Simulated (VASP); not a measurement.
Wanted: the native input for a VASP 6.6.1 run.

| Property | Result |
| --- | --- |
| Task | work function |
| Functional | PBE |
| Potentials or basis | VASP PAW PBE potentials, release 64 (Mo_sv, Ta_pv) |
| Cutoff | 520 eV |
| k mesh | 10 × 10 × 1 |
| Occupations | gaussian, width 0.05 eV |
| Spin | no spin polarisation |
| Dipole correction | yes |
| Further INCAR settings | ALGO = Normal; EDIFF = 1e-07 |

The structure of Ta2Mo3 lies in POSCAR:

```
Ta2Mo3
1.0
    2.8314752416      0.0000000000      0.0000000000
   -1.0012210033      2.6485483848      0.0000000000
    0.0000000000      0.0000000000     23.9199779266
Mo Ta
3 2
Direct
    0.0000000000      0.0000000000      0.3135454398
    0.0000000000      0.0000000000      0.5000000000
    0.0000000000      0.0000000000      0.6864545602
    0.5000000000      0.5000000000      0.4067727199
    0.5000000000      0.5000000000      0.5932272801
```

The cell isn't the ideal one: the (0 0 1) slab of TaMo, cut from the database cell, not relaxed.

The input as run:

INCAR

```
ALGO = Normal ; DIPOL = 0.5 0.5 0.500
EDIFF = 1E-7 ; ENCUT = 520
GGA = PE ; IDIPOL = 3
ISIF = 2 ; ISMEAR = 0
LASPH = T ; LCHARG = T
LDIPOL = T ; LELF = T
LREAL = F ; LVACPOTAV = T
LVHAR = T ; LWAVE = F
NELM = 100 ; PREC = Accurate
SIGMA = 0.05
```

KPOINTS

```
k-points
0
Gamma
  10 10 1
```

Potentials or basis: VASP PAW PBE potentials, release 64 (Mo_sv, Ta_pv).

The run is started by

```bash
$ cat potpaw_PBE.64/Mo_sv/POTCAR potpaw_PBE.64/Ta_pv/POTCAR > POTCAR
$ mpirun -np 1 vasp_std > vasp.out
```

It gave:

| Property | Result |
| --- | --- |
| Largest force | 0.613 eV/Å |
| Band gap on the k mesh | none (metal or under the smearing width) |
| Work function of the upper face | 4.52 eV |
| Work function of the lower face | 4.52 eV |

It took 3.5 min on 1 thread of Intel(R) Xeon(R) 6975P-C (Granite Rapids), with other jobs on the host, peak memory 0.41 GiB.
